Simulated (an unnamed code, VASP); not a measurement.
## SnO2 (Cassiterite): VASP beside the unnamed code

Wanted: the spread between two codes on one cell, functional and k mesh. Of the first pair: The structure shown is the start of the unnamed-code relaxation below; VASP solves that cell, so the two are compared at the walk's first step.

Method: plane waves, with VASP 6.6.1 beside it; r2SCAN, in the unnamed code.

**1. The structure**

Symmetry: P4_2/mnm, No. 136, tetragonal system. The conventional cell has a = 4.852 Å, b = 4.852 Å, c = 3.263 Å, α = 90.00°, β = 90.00°, γ = 90.00°. Nearest to Sn lie 6 O at 2.10 to 2.11 Å. Nearest to O lie 3 Sn at 2.10 to 2.11 Å. Farther neighbours and most contacts between anions are not listed.

Coordinates:

```cif
data_structure
_symmetry_space_group_name_H-M 'P4_2/mnm'
_symmetry_Int_Tables_number 136
_cell_length_a 4.8516
_cell_length_b 4.8516
_cell_length_c 3.2628
_cell_angle_alpha 90.000
_cell_angle_beta 90.000
_cell_angle_gamma 90.000
_cell_volume 76.80
loop_
_atom_site_label
_atom_site_type_symbol
_atom_site_symmetry_multiplicity
_atom_site_Wyckoff_symbol
_atom_site_fract_x
_atom_site_fract_y
_atom_site_fract_z
_atom_site_occupancy
Sn1 Sn 2 a 0.00000 0.00000 0.00000 1
O1 O 4 f 0.30590 0.30590 0.00000 1
```

**2. The unnamed code: relaxation, r2SCAN**

The unnamed code runs on its PAW soft_1 files.

The two programs are compared at the cell with which this relaxation starts, whose forces are those of its first step.

Input file input.yaml:

```yaml
crystal:
  lattice:
    - [4.8516060049, 0.0, 0.0]
    - [0.0, 4.8516060049, 0.0]
    - [0.0, 0.0, 3.2627959815]
  atoms:
    - { symbol: Sn, position: [0.0, 0.0, 0.0] }
    - { symbol: Sn, position: [0.5, 0.5, 0.5] }
    - { symbol: O, position: [0.3059045337, 0.3059045337, 0.0] }
    - { symbol: O, position: [0.1940954663, 0.8059045337, 0.5] }
    - { symbol: O, position: [0.6940954663, 0.6940954663, 0.0] }
    - { symbol: O, position: [0.8059045337, 0.1940954663, 0.5] }
kpoints:
  mp_grid: { grid: [6, 6, 8] }
hamiltonian:
  xc: r2scan
  pseudopotentials: { kind: paw, paw: { folder: soft_1 } }
scf:
  occupations: { method: gaussian, width: 0.02 }
output:
  forces: true
  stress: true
  eigenvalues: true
basis:
  ecutwfc: 600.0
relax:
  adjacent_minimum: "off"
  f_tol: 0.001
  max_steps: 60
  cell: { stress_tol: 0.02, fix: [volume] }
```

On the command line:

```sh
dft run input.yaml --threads 4 --pin off --max-ram 9216MiB --backend cpu --events-out ev --progress --plain --runs-dir out
```

Numbers of over 12 decimals in the logs are rounded to 6 here.

The log of the run:

```text
Engine: dft, x86_64-unknown-linux-gnu
Pseudopotentials: kind: paw
Pseudopotential: Sn, paw, valence charge 14, recommended cutoff 500 eV (meta_gga), soft_1/Sn.paw
Pseudopotential: O, paw, valence charge 6, recommended cutoff 500 eV (meta_gga), soft_1/O.paw
Functional definition: r2SCAN
  parameter k0 = 0.174
  parameter k1 = 0.065
  parameter a1 = 4.9479
  exchange = r2scan_x(k0 = k0, k1 = k1, a1 = a1)
  correlation = r2scan_c
Crystal: 6 atoms, lattice volume = 76.800 Å³
Basis set: ecut = 600 eV, 2601 PW (Γ), exchange–correlation on 160×160×108 points (64 copies of the dense FFT grid, shifted against one another)
Bands: 32, of which v1, the nominal top of the filled ones, is band 26 counted from 1 (25 counted from 0)
Symmetry: 16 space group operations
Space group: P42/mnm (ITA 136), of the structure as read, at distance tolerance 4.3e-5 Å
k-points: 50 of 288
Non-local potential: Sn, projectors of the file, l = 0: 2, l = 1: 2, l = 2: 2, l = 3: 1
Non-local potential: O, projectors of the file, l = 0: 2, l = 1: 2, l = 2: 1
PAW form: soft (Blöchl's): semilocal exchange-correlation on the pseudo side does not see the compensation charge
PAW frozen core: Sn, regenerated for the run's functional (the file was generated under x = pbe(κ = 0.804, μ = 0.219515), c = pbe(β = 0.066725))
PAW frozen core: O, regenerated for the run's functional (the file was generated under x = pbe(κ = 0.804, μ = 0.219515), c = pbe(β = 0.066725))
PAW one-centre angular grid: Sn, 590 points (default); XC on 160 Gauss nodes
PAW one-centre angular grid: O, 302 points (default); XC on 160 Gauss nodes
Initial density: superposition of atomic densities (chi_scale 0.1, normalization cell, long waves kept (reshape's long-wave potential 0.00 eV rms))
Initial wavefunctions: pseudopotential atomic-orbital guess
Functional: x = r2scan, c = r2scan; τ floored in thin density (d = 2e-4 eV/Å³)
SCF iter   1: F=—  HF=-14352.559486 eV  |F-HF|=—  |Δ(HF+E_count)|=         —  Δρ=7.68e-2  dr2=3.54e0  dr2_τ=4.25e-1  ethr=3.10e-3  ⟨swp⟩=6.2  Hψ=7566  notcnv=0
preconditioner: auto → Resta (q_TF=auto, 2.557 Å⁻¹)  ε∞=3.2  [insulator: Δε(μ)=1.321 eV  Ē_g=20.527 eV  σ=0.020 eV  W_gap=1.00  n_scr=18 (ndim 8)  ℏωp=30.6 eV  f_vac=0.000  D(μ)=0.00/eV (n_scr^D=0)  ε∞_Penn≈3.2]
SCF iter   2: F=—  HF=-14352.279474 eV  |F-HF|=—  |Δ(HF+E_count)|=   2.80e-1  Δρ=3.94e-2  dr2=6.11e-1  dr2_τ=6.04e-2  ethr=3.10e-3  ⟨swp⟩=2.0  Hψ=2992  notcnv=0  defer=91
SCF iter   3: F=—  HF=-14352.413527 eV  |F-HF|=—  |Δ(HF+E_count)|=   1.34e-1  Δρ=1.25e-2  dr2=1.05e-1  dr2_τ=8.33e-3  ethr=1.17e-3  ⟨swp⟩=3.0  Hψ=2850  notcnv=0  defer=91
SCF iter   4: F=—  HF=-14352.420339 eV  |F-HF|=—  |Δ(HF+E_count)|=   6.81e-3  Δρ=2.55e-3  dr2=2.42e-3  dr2_τ=3.88e-4  ethr=2.02e-4  ⟨swp⟩=2.0  Hψ=2363  notcnv=0  defer=91
SCF iter   5: F=—  HF=-14352.421848 eV  |F-HF|=—  |Δ(HF+E_count)|=   1.51e-3  Δρ=6.14e-4  dr2=1.50e-4  dr2_τ=1.70e-5  ethr=4.65e-6  ⟨swp⟩=2.0  Hψ=2264  notcnv=0  defer=91
SCF iter   6: F=—  HF=-14352.421964 eV  |F-HF|=—  |Δ(HF+E_count)|=   1.16e-4  Δρ=8.14e-5  dr2=4.18e-6  dr2_τ=4.46e-7  ethr=2.89e-7  ⟨swp⟩=2.0  Hψ=2121  notcnv=0  defer=91
SCF iter   7: F=—  HF=-14352.421963 eV  |F-HF|=—  |Δ(HF+E_count)|=   1.54e-6  Δρ=8.80e-6  dr2=4.53e-8  dr2_τ=2.89e-9  ethr=1.92e-10  ⟨swp⟩=10.6  Hψ=9037  notcnv=0
SCF iter   8: F=-14352.421963 eV  HF=-14352.421963 eV  |F-HF|=5.82e-11  |Δ(HF+E_count)|=   3.97e-8  Δρ=1.50e-6  dr2=1.49e-9  dr2_τ=8.32e-11  ethr=8.71e-11  ⟨swp⟩=2.7  Hψ=5632  notcnv=0
SCF 1 converged in 8 iterations: F = -14352.421963 eV  dr2 = 1.49e-9
  greatest PAW one-centre occupation: 0.995 electrons in one spin orbital (limit 2), on the Sn atom at site 0 (counted from 0), in its partial waves of l = 2
relax step   1: F+E_penalty+E_count = -14352.42196269 eV  Δ(F+E_penalty+E_count) = +0.000e0 eV  max|allowed force component| = 1.342e-1 eV/Å  Δτ_max = 0.0000 Å  P = -10.945 GPa  Ω = 76.800 Å³  fix = [volume]  reactions: volume -10.945 GPa  (8 SCF iters, dr2 threshold 1.00e-7 eV, accepted)
[...]
relax step   3: F+E_penalty+E_count = -14352.43305859 eV  Δ(F+E_penalty+E_count) = -3.854e-3 eV  max|allowed force component| = 4.149e-2 eV/Å  Δτ_max = 0.0130 Å  P = -9.943 GPa  Ω = 76.800 Å³  energy of the carried Pulay correction = -2.809e-17 eV  fix = [volume]  reactions: volume -9.943 GPa  (6 SCF iters, dr2 threshold 6.00e-7 eV, accepted)
[...]
relax step   4: F+E_penalty+E_count = -14352.43342782 eV  Δ(F+E_penalty+E_count) = -3.692e-4 eV  max|allowed force component| = 5.540e-4 eV/Å  Δτ_max = 0.0032 Å  P = -10.061 GPa  Ω = 76.800 Å³  fix = [volume]  reactions: volume -10.061 GPa  (6 SCF iters, dr2 threshold 1.08e-7 eV, accepted)
[...]
relax step   5: F+E_penalty+E_count = -14352.43345879 eV  Δ(F+E_penalty+E_count) = -3.097e-5 eV  max|allowed force component| = 6.596e-4 eV/Å  Δτ_max = 0.0000 Å  P = -10.061 GPa  Ω = 76.800 Å³  fix = [volume]  reactions: volume -10.061 GPa  stress off target by 1.18e-3 GPa on what of the cell is left free  SCF on the basis re-selected at this cell (its energy is not comparable with the rows above)  (5 SCF iters)
basis re-selected at this cell: Δ(F+E_penalty+E_count) = -3.097e-5 eV, ΔP = -0.000 GPa vs the last step (what re-selecting the basis moved, of the pressure what is left beyond the Pulay correction that the steps carried, after the strain that the cell walked since its last selection, with what the two solves' SCF thresholds leave and, on support functions, any second-order correction that the steps lacked; it is no m [...]
SCF converged after 5 iterations
Free energy (F): -14352.433459 eV
Harris-Foulkes:  -14352.433459 eV  (|F-HF|=1.09e-11)
Internal energy: -14352.433459 eV  (E = F + TS)
E sigma→0 (E₀):  -14352.433459 eV
Fermi energy:    8.684784 eV
--- Per-component energies (eV) ---
  E_band       = -205.206227
  E_kinetic    = 1014.381435
  E_local      = -3316.253097  (includes V_loc(G=0)·N_el)
  E_nonlocal   = 496.116856
  E_hartree    = 1499.024367
  E_xc         = -510.989680
  E_vxc        = -573.428174  (∫ρ·V_xc dr)
  E_paw        = -9458.418535  (= ΣΔE_a)
  E_vpaw       = -860.269538  (= ΣTr[D̂ρ^β])
  E_aug_tail   = 0.000832  (compensation charges beyond the density's cutoff)
  E_vtau       = 36.196644  (kinetic-family band-sum trace: ∫τ·v_τ [+ j·A + Jᵃ·Aᵃ] dr)
  E_ewald      = -4077.638514
  E_core_change = 1.342878  (= ΣΔE_core)
  E_smearing   = -0.000000  (= −TS)
  E_closure    = -0.000000  (closes the sum)
  Σ components = -14352.433459   (vs F -14352.433459, Δ=0.00e0)
--- Forces (eV/Å), atoms counted from 1 ---
  atom   1  Sn     0.00000000    -0.00000000     0.00000000
  atom   2  Sn     0.00000000     0.00000000     0.00000000
  atom   3  O      0.00065955     0.00065955     0.00000000
  atom   4  O     -0.00065955     0.00065955     0.00000000
  atom   5  O     -0.00065955    -0.00065955     0.00000000
  atom   6  O      0.00065955    -0.00065955     0.00000000
  max |Σ_I F_I| component: 1.73e-18 eV/Å
--- Stress (GPa, compression-positive) ---
      -10.061920      -0.000000       0.000000
       -0.000000     -10.061920       0.000000
        0.000000       0.000000     -10.060145
  P = ⅓ Tr σ = -10.0613 GPa (-100.613 kbar)
--- Band table (eV; the first three rows and the last of 50) ---
  k-point 0: bands = [... 22 lower, 6.9013, 7.3477, 7.3477, 8.0788, 9.2907, 14.4354, 14.9133, 14.9133, ... 2 higher]
  k-point 1: bands = [... 22 lower, 6.3599, 7.3779, 7.3779, 7.9636, 10.2706, 14.7238, 15.5467, 15.5467, ... 2 higher]
  k-point 2: bands = [... 22 lower, 5.5826, 7.2837, 7.2837, 7.6347, 11.8890, 15.1209, 16.9558, 16.9558, ... 2 higher]
  k-point 49: bands = [... 22 lower, 7.1570, 7.1570, 7.2800, 7.2800, 13.0801, 13.0801, 17.3475, 17.3475, ... 2 higher]
--- Relaxed structure (4 steps of the walk, 4 accepted, 1 SCFs on fresh bases) ---
  F+E_penalty+E_count = -14352.43345879 eV   max|allowed force component| = 6.596e-4 eV/Å   (the final SCF, on the basis selected at the relaxed cell)
  cell:  # Å, volume = 76.8000 Å³
    - [4.876440, 0, 0.0]
    - [0, 4.876440, 0.0]
    - [0.0, 0.0, 3.229648]
  atoms:
    - { symbol: Sn, position: [0, 0, 0.0] }
    - { symbol: Sn, position: [0.500000, 0.500000, 0.500000] }
    - { symbol: O, position: [0.307404, 0.307404, 0.0] }
    - { symbol: O, position: [0.192596, 0.807404, 0.500000] }
    - { symbol: O, position: [0.692596, 0.692596, 0.0] }
    - { symbol: O, position: [0.807404, 0.192596, 0.500000] }
```

Wall time 49 s (4 threads of Intel Xeon at 2.50GHz (Skylake/Cascade Lake), shared host); peak memory 0.69 GiB.

**3. VASP: single point, r2SCAN, start cell, pair 1**

The same cell, functional, mesh and smearing now go to VASP, with its own data sets.

Lines of VASP's logs that name or quote its potential files are left out.

Input file INCAR:

```
SYSTEM = SnO2
PREC = Accurate
ENCUT = 580
EDIFF = 1E-06
NELM = 120
ISMEAR = 0
SIGMA = 0.02
LREAL = .FALSE.
ALGO = Normal
METAGGA = R2SCAN
LASPH = .TRUE.
NBANDS = 32
LORBIT = 11
LWAVE = .FALSE.
LCHARG = .FALSE.
ISIF = 2
GGA_COMPAT = .FALSE.
EFERMI = MIDGAP
LMIXTAU = .TRUE.
KPAR = 2
```

Input file POSCAR:

```
SnO2
1.0
    4.8516060000      0.0000000000      0.0000000000
    0.0000000000      4.8516060000      0.0000000000
    0.0000000000      0.0000000000      3.2627960000
Sn O
2 4
Direct
    0.0000000000      0.0000000000      0.0000000000
    0.5000000000      0.5000000000      0.5000000000
    0.3059044778      0.3059044778      0.0000000000
    0.1940955222      0.8059044778      0.5000000000
    0.6940955222      0.6940955222      0.0000000000
    0.8059044778      0.1940955222      0.5000000000
```

Input file KPOINTS:

```
Automatic mesh
0
Gamma
6 6 8
0 0 0
```

Potentials, in the order of the species: Sn_d and O (PBE family, release 64).

On the command line:

```sh
mpirun -np 2 vasp_std
```

The log of the run:

```text
[banner, memory and clock lines left out]
running    2 mpi-ranks, on    1 nodes
 distrk:  each k-point on    1 cores,    2 groups
 distr:  one band on    1 cores,    1 groups

 POSCAR found type information on POSCAR SnO
 POSCAR found :  2 types and       6 ions
|                                                                             |
|               ----> ADVICE to this user running VASP <----                  |
|                                                                             |
|     You enforced a specific xc type in the INCAR file but a different       |
|     [... a line on the potential file left out ...]
|     I HOPE YOU KNOW WHAT YOU ARE DOING!                                     |
|                                                                             |

 LDA part: xc-table for (None), standard interpolation
 POSCAR, INCAR and KPOINTS ok, starting setup
 FFT: planning ... GRIDC
 FFT: planning ... GRID_SOFT
 FFT: planning ... GRID
 WAVECAR not read
 entering main loop
       N       E                     dE             d eps       ncg     rms          rms(c)
DAV:   1     0.612520565267E+03    0.61252E+03   -0.28373E+04  3512   0.271E+03
DAV:   2     0.135084494820E+01   -0.61117E+03   -0.58657E+03  3568   0.720E+02
DAV:   3    -0.981071882831E+02   -0.99458E+02   -0.98059E+02  3680   0.232E+02
DAV:   4    -0.103152833879E+03   -0.50456E+01   -0.50243E+01  3872   0.574E+01
DAV:   5    -0.103312162710E+03   -0.15933E+00   -0.15929E+00  4024   0.105E+01    0.151E+01
DAV:   6    -0.874662937317E+02    0.15846E+02   -0.15124E+01  4984   0.712E+01    0.647E+00
DAV:   7    -0.833205362281E+02    0.41458E+01   -0.25557E+00  4608   0.147E+01    0.315E+00
DAV:   8    -0.892756299774E+02   -0.59551E+01   -0.15658E+00  3432   0.107E+01    0.212E+00
DAV:   9    -0.844975790531E+02    0.47781E+01   -0.64373E-01  3264   0.690E+00    0.480E-01
DAV:  10    -0.845146814938E+02   -0.17102E-01   -0.28884E-01  4008   0.429E+00    0.379E-01
DAV:  11    -0.845172896962E+02   -0.26082E-02   -0.23764E-02  4040   0.146E+00    0.261E-01
DAV:  12    -0.845104706040E+02    0.68191E-02   -0.86538E-03  4792   0.105E+00    0.844E-02
DAV:  13    -0.844801633525E+02    0.30307E-01   -0.10338E-02  3616   0.962E-01    0.558E-02
DAV:  14    -0.845195650789E+02   -0.39402E-01   -0.11532E-02  3344   0.102E+00    0.637E-02
DAV:  15    -0.845198722441E+02   -0.30717E-03   -0.42671E-04  3936   0.218E-01    0.410E-02
DAV:  16    -0.845201342967E+02   -0.26205E-03   -0.10596E-04  3688   0.945E-02    0.293E-02
DAV:  17    -0.845201545471E+02   -0.20250E-04   -0.13417E-05  3760   0.330E-02    0.889E-03
DAV:  18    -0.845202080627E+02   -0.53516E-04   -0.22504E-05  3888   0.560E-02    0.481E-03
DAV:  19    -0.845202066953E+02    0.13673E-05   -0.27115E-06  2936   0.169E-02    0.415E-03
DAV:  20    -0.845202111520E+02   -0.44567E-05   -0.15936E-06  2768   0.118E-02    0.218E-03
DAV:  21    -0.845202116729E+02   -0.52094E-06   -0.36647E-07  2304   0.629E-03
   1 F= -.84520212E+02 E0= -.84520212E+02  d E =0.000000E+00
```

[end of part 1 of 2]

[Lines on the potential files, build, host, timing and source positions are cut from VASP's logs without a mark.]

[Logs are printed without paths, hosts, clocks, repeated set-up lines and the standing remarks that a program may print on its own settings, such as how far it seeks lower states.]

[Hosts, paths, dates, database ids (printed as entryN), source tags and the programs' standing remarks are cut or masked in the printed files.]

[VASP runs that did not converge can be left out without a line of their own.]
